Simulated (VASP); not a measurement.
# CrO2: cell size against the level of theory, part 3 of 3

Which functional gives the lattice of CrO2 as experiment finds it, and is a dearer one worth its cost? The start is a cell from a database of measured crystal structures.

VASP 6.6.1, plane waves and PAW; the level of theory is named at each step.

Still holding for the runs below: The magnetic state follows from one typed start and may not be the lowest. The k-mesh is coarse for a metal. Oxides and halides of Cr are often magnetic insulators, and a metal at this level, without U or exact exchange, may be an artefact.

So far. Step 3 (Relaxation with LDA): It ends at 9.046 Å³/atom, -4.8 % from the start, with 0.10 GPa left. The conventional cell has a = 4.358 and c = 2.857 Å. The largest moment is 1.98 μB. Step 4 (Relaxation with r2SCAN): It ends at 9.452 Å³/atom, -0.5 % from the start, with -0.02 GPa left. The conventional cell has a = 4.411 and c = 2.915 Å. The largest moment is 2.36 μB.

**5. Relaxation with PBE + D3(BJ)**

This step: PBE with D3(BJ), spin-polarised from a ferromagnetic start; plane waves and PAW (Cr_pv, O) (VASP 6.6.1).

A dispersion term adds the long-range attraction that semilocal functionals lack. D3 with Becke-Johnson damping keeps a finite attraction at short range.

The input, INCAR:

```
SYSTEM = CrO2
PREC = Accurate
ENCUT = 560
EDIFF = 1E-06
NELM = 100
ISMEAR = -1
SIGMA = 0.05
LREAL = .FALSE.
ALGO = Normal
GGA = PE
IVDW = 12
NBANDS = 37
ISPIN = 2
MAGMOM = 3 3 0 0 0 0
LASPH = .TRUE.
LMAXMIX = 4
LORBIT = 11
LWAVE = .FALSE.
LCHARG = .FALSE.
KPAR = 2
IBRION = 2
NSW = 60
ISIF = 3
EDIFFG = -0.01
```

The input, POSCAR:

```
CrO2
1.0
    4.4210000000      0.0000000000      0.0000000000
    0.0000000000      4.4210000000      0.0000000000
    0.0000000000      0.0000000000      2.9170000000
Cr O
2 4
Direct
    0.0000000000      0.0000000000      0.0000000000
    0.5000000000      0.5000000000      0.5000000000
    0.3010000000      0.3010000000      0.0000000000
    0.1990000000      0.8010000000      0.5000000000
    0.6990000000      0.6990000000      0.0000000000
    0.8010000000      0.1990000000      0.5000000000
```

The input, KPOINTS:

```
Automatic mesh
0
Gamma
5 5 8
0 0 0
```

PAW data sets: Cr_pv and O (PBE family, release 64).

Launch:

```sh
$ mpirun -np 2 vasp_std
```

Log:

```text
[... set-up lines as in an earlier step ...]
 entering main loop
       N       E                     dE             d eps       ncg     rms          rms(c)
[... 17 cycles as in an earlier step ...]
   1 F= -.51477070E+02 E0= -.51470266E+02  d E =-.514771E+02  mag=     3.9999
[...]
2 F= -.51483573E+02 E0= -.51476685E+02  d E =-.650287E-02  mag=     4.0000
[...]
3 F= -.51483580E+02 E0= -.51476691E+02  d E =-.650969E-02  mag=     4.0000
[...]
4 F= -.51483700E+02 E0= -.51476886E+02  d E =-.120558E-03  mag=     4.0000
[...]
5 F= -.51484074E+02 E0= -.51477225E+02  d E =-.494516E-03  mag=     4.0000
[...]
reached required accuracy - stopping structural energy minimisation
```

Wall time 3.9 min (2 MPI ranks of Intel Xeon Platinum 8259CL at 2.50GHz (Skylake/Cascade Lake), shared host); peak memory 0.53 GiB; 6 min of CPU time.

OUTCAR, selected parts (step 5):

```text
 Edisp (eV)   -1.12842

 Edisp (eV)   -1.13174

  Total      -0.02837    -0.02837     0.02519     0.00000     0.00000     0.00000
  in kB      -0.79678    -0.79678     0.70729     0.00000     0.00000     0.00000
  external pressure =       -0.30 kB  Pullay stress =        0.00 kB

 POSITION                                       TOTAL-FORCE (eV/Angst)
 -----------------------------------------------------------------------------------
      4.42461      0.00000      0.00000         0.000000      0.000000      0.000000
      2.21230      2.21230      1.45719        -0.000000      0.000000      0.000000
      1.34123      1.34123      0.00000         0.001711      0.001711     -0.000000
      0.87108      3.55353      1.45719        -0.001711      0.001711      0.000000
      3.08338      3.08338      0.00000        -0.001711     -0.001711      0.000000
      3.55353      0.87108      1.45719         0.001711     -0.001711      0.000000
 -----------------------------------------------------------------------------------
    total drift:                                0.000000      0.000000     -0.000000

  FREE ENERGIE OF THE ION-ELECTRON SYSTEM (eV)
  ---------------------------------------------------
  free  energy   TOTEN  =       -51.4840741362 eV

  energy  without entropy=      -51.4703757014  energy(sigma->0) =      -51.47722492

 magnetization (x)
# of ion       s       p       d       tot
------------------------------------------
    1        0.024   0.032   2.041   2.097
    2        0.024   0.032   2.041   2.097
    3       -0.003  -0.071   0.000  -0.074
    4       -0.003  -0.071   0.000  -0.074
    5       -0.003  -0.071   0.000  -0.074
    6       -0.003  -0.071   0.000  -0.074
--------------------------------------------------
tot          0.038  -0.219   4.081   3.899

[... 2 parts as in an earlier step ...]

[... 2 further parts left out ...]
[key lines of the parts left out:]
E-fermi :   5.6719
```

Step by step:

| step | energy less that of the first step (eV) | largest force (eV/Å) | pressure (GPa) | volume (Å³) |
| --- | --- | --- | --- | --- |
| 1 | 0.0000 | 0.2564 | -0.30 | 57.01 |
| 2 | -0.0065 | 0.0092 | 0.82 | 56.87 |
| 3 | -0.0065 | 0.0176 | 0.76 | 56.87 |
| 4 | -0.0066 | 0.0114 | -0.67 | 57.22 |
| 5 | -0.0070 | 0.0024 | -0.03 | 57.06 |

| conventional cell, symmetrised | before | after | change |
| --- | --- | --- | --- |
| a (Å) | 4.421 | 4.425 | +0.1 % |
| b (Å) | 4.421 | 4.425 | +0.1 % |
| c (Å) | 2.917 | 2.914 | -0.1 % |
| volume (Å³/atom) | 9.50 | 9.51 | +0.1 % |

The atoms that moved most (Å, as changes of fractional coordinates times the final cell):

| atom | dx | dy | dz | length |
| --- | --- | --- | --- | --- |
| O4 | -0.009 | 0.009 | 0.000 | 0.013 |
| O6 | 0.009 | -0.009 | 0.000 | 0.013 |
| O5 | -0.009 | -0.009 | 0.000 | 0.013 |
| O3 | 0.009 | 0.009 | 0.000 | 0.013 |

Final coordinates:

```
Cr O
1.0
     4.42461    0.00000    0.00000
     0.00000    4.42461    0.00000
     0.00000    0.00000    2.91438
Cr O
2 4
Direct
  0.00000 0.00000 0.00000
  0.50000 0.50000 0.50000
  0.30313 0.30313 0.00000
  0.19687 0.80313 0.50000
  0.69687 0.69687 0.00000
  0.80313 0.19687 0.50000
```

Spin moment in the PAW sphere by atom:

| atom | spin moment in the PAW sphere (μB) |
| --- | --- |
| Cr1 | 2.10 |
| Cr2 | 2.10 |
| O3 | -0.07 |
| O4 | -0.07 |
| O5 | -0.07 |
| O6 | -0.07 |

It ends at 9.509 Å³/atom, +0.1 % from the start, with -0.03 GPa left. The conventional cell has a = 4.425 and c = 2.914 Å. The largest moment is 2.10 μB. Against plain PBE, the dispersion term moves a by -0.5 % and c by -0.3 %.

**6. The cells as a table**

This step: relaxed cells at several levels; plane waves and PAW (VASP 6.6.1).

This step runs nothing: it gathers the runs above.

Lengths are those of the conventional cell; cost is the wall time of each run, as given at its step, times its ranks, without the set-up around it. Results by level, by row:

| level | volume (Å³/atom) | change from the start (%) | a (Å) | c (Å) | largest site moment (μB) | cost (core minutes) |
| --- | --- | --- | --- | --- | --- | --- |
| PBE | 9.64 | 1.4 | 4.448 | 2.924 | 2.108 | 5.43 |
| LDA | 9.05 | -4.8 | 4.358 | 2.857 | 1.979 | 5.5 |
| r2SCAN | 9.45 | -0.5 | 4.411 | 2.915 | 2.359 | 41.9 |
| PBE + D3(BJ) | 9.51 | 0.1 | 4.425 | 2.914 | 2.097 | 7.77 |

**7. What came out**

- volume, PBE: 9.640 Å³/atom
- volume, LDA: 9.046 Å³/atom
- volume, r2SCAN: 9.452 Å³/atom
- volume, PBE + D3(BJ): 9.509 Å³/atom

What this shows: For CrO2 the levels give volumes between 9.046 Å³/atom (LDA) and 9.640 Å³/atom (PBE), a spread of 6.6 %, while the cost of the finished runs spans a factor of 7.7. Within 1 % of experiment on every length: PBE, r2SCAN and PBE + D3(BJ). The nearest, PBE + D3(BJ), is among the cheap ones. Thermal and zero-point expansion, often some tenths of a per cent in length, bear on this order: with the measured lengths lowered by an assumed 0.4 % the nearest becomes r2SCAN. The costs hold the number of ionic steps as well as the price of the functional. Adding D3(BJ) to PBE changes the volume by -1.4 % (a by -0.5 % and c by -0.3 %). Within 0.02 Å all end in space group P4_2/mnm; the runs can't lower the symmetry of the start. The k-sampling is coarse for a metal, so the Fermi level, moments, pressures and the shape of the cell carry errors. Only the typed magnetic starts were tried, so the magnetic ground state may differ and with it the other results. The largest site moment differs between levels, from 1.98 μB (LDA) to 2.36 μB (r2SCAN); larger moments and larger volumes go together in magnets, so the two can't be judged apart. Each is a single relaxation on the plane waves of the start cell, so larger changes of volume carry a basis-set error that was not tested here.

Comparison with the measured values:

```
              quantity  measured             PBE             LDA          r2SCAN    PBE + D3(BJ)
lattice constant a (Å)     4.421  4.448 (+0.6 %)  4.358 (-1.4 %)  4.411 (-0.2 %)  4.425 (+0.1 %)
lattice constant c (Å)     2.916  2.924 (+0.3 %)  2.857 (-2.0 %)  2.915 (-0.0 %)  2.914 (-0.1 %)
```

Measured values from arxiv:2401.13951 (2024).

How well it matches: For the lattice constant a, of the levels listed nearest comes PBE + D3(BJ) (+0.1 %) and farthest LDA (-1.4 %). For the lattice constant c, of the levels listed nearest comes r2SCAN (-0.0 %) and farthest LDA (-2.0 %). The magnetic state of these runs (an ordered one) need not be that of the sample, so the match is not graded. Zero-point motion and thermal expansion are not in the computed lattice constants.

[Lines on the potential files, build, host, timing and source positions are cut from VASP's logs without a mark.]

[Logs are printed without paths, hosts, clocks, repeated set-up lines and the standing remarks that a program may print on its own settings, such as how far it seeks lower states.]

[Hosts, paths, dates, database ids (printed as entryN), source tags and the programs' standing remarks are cut or masked in the printed files.]

[A measured line is paired with the nearest computed mode of its activity, which favours agreement.]

[In band tables of VASP the shares of atoms and orbitals are scaled to a sum of 1 inside the atoms' spheres.]
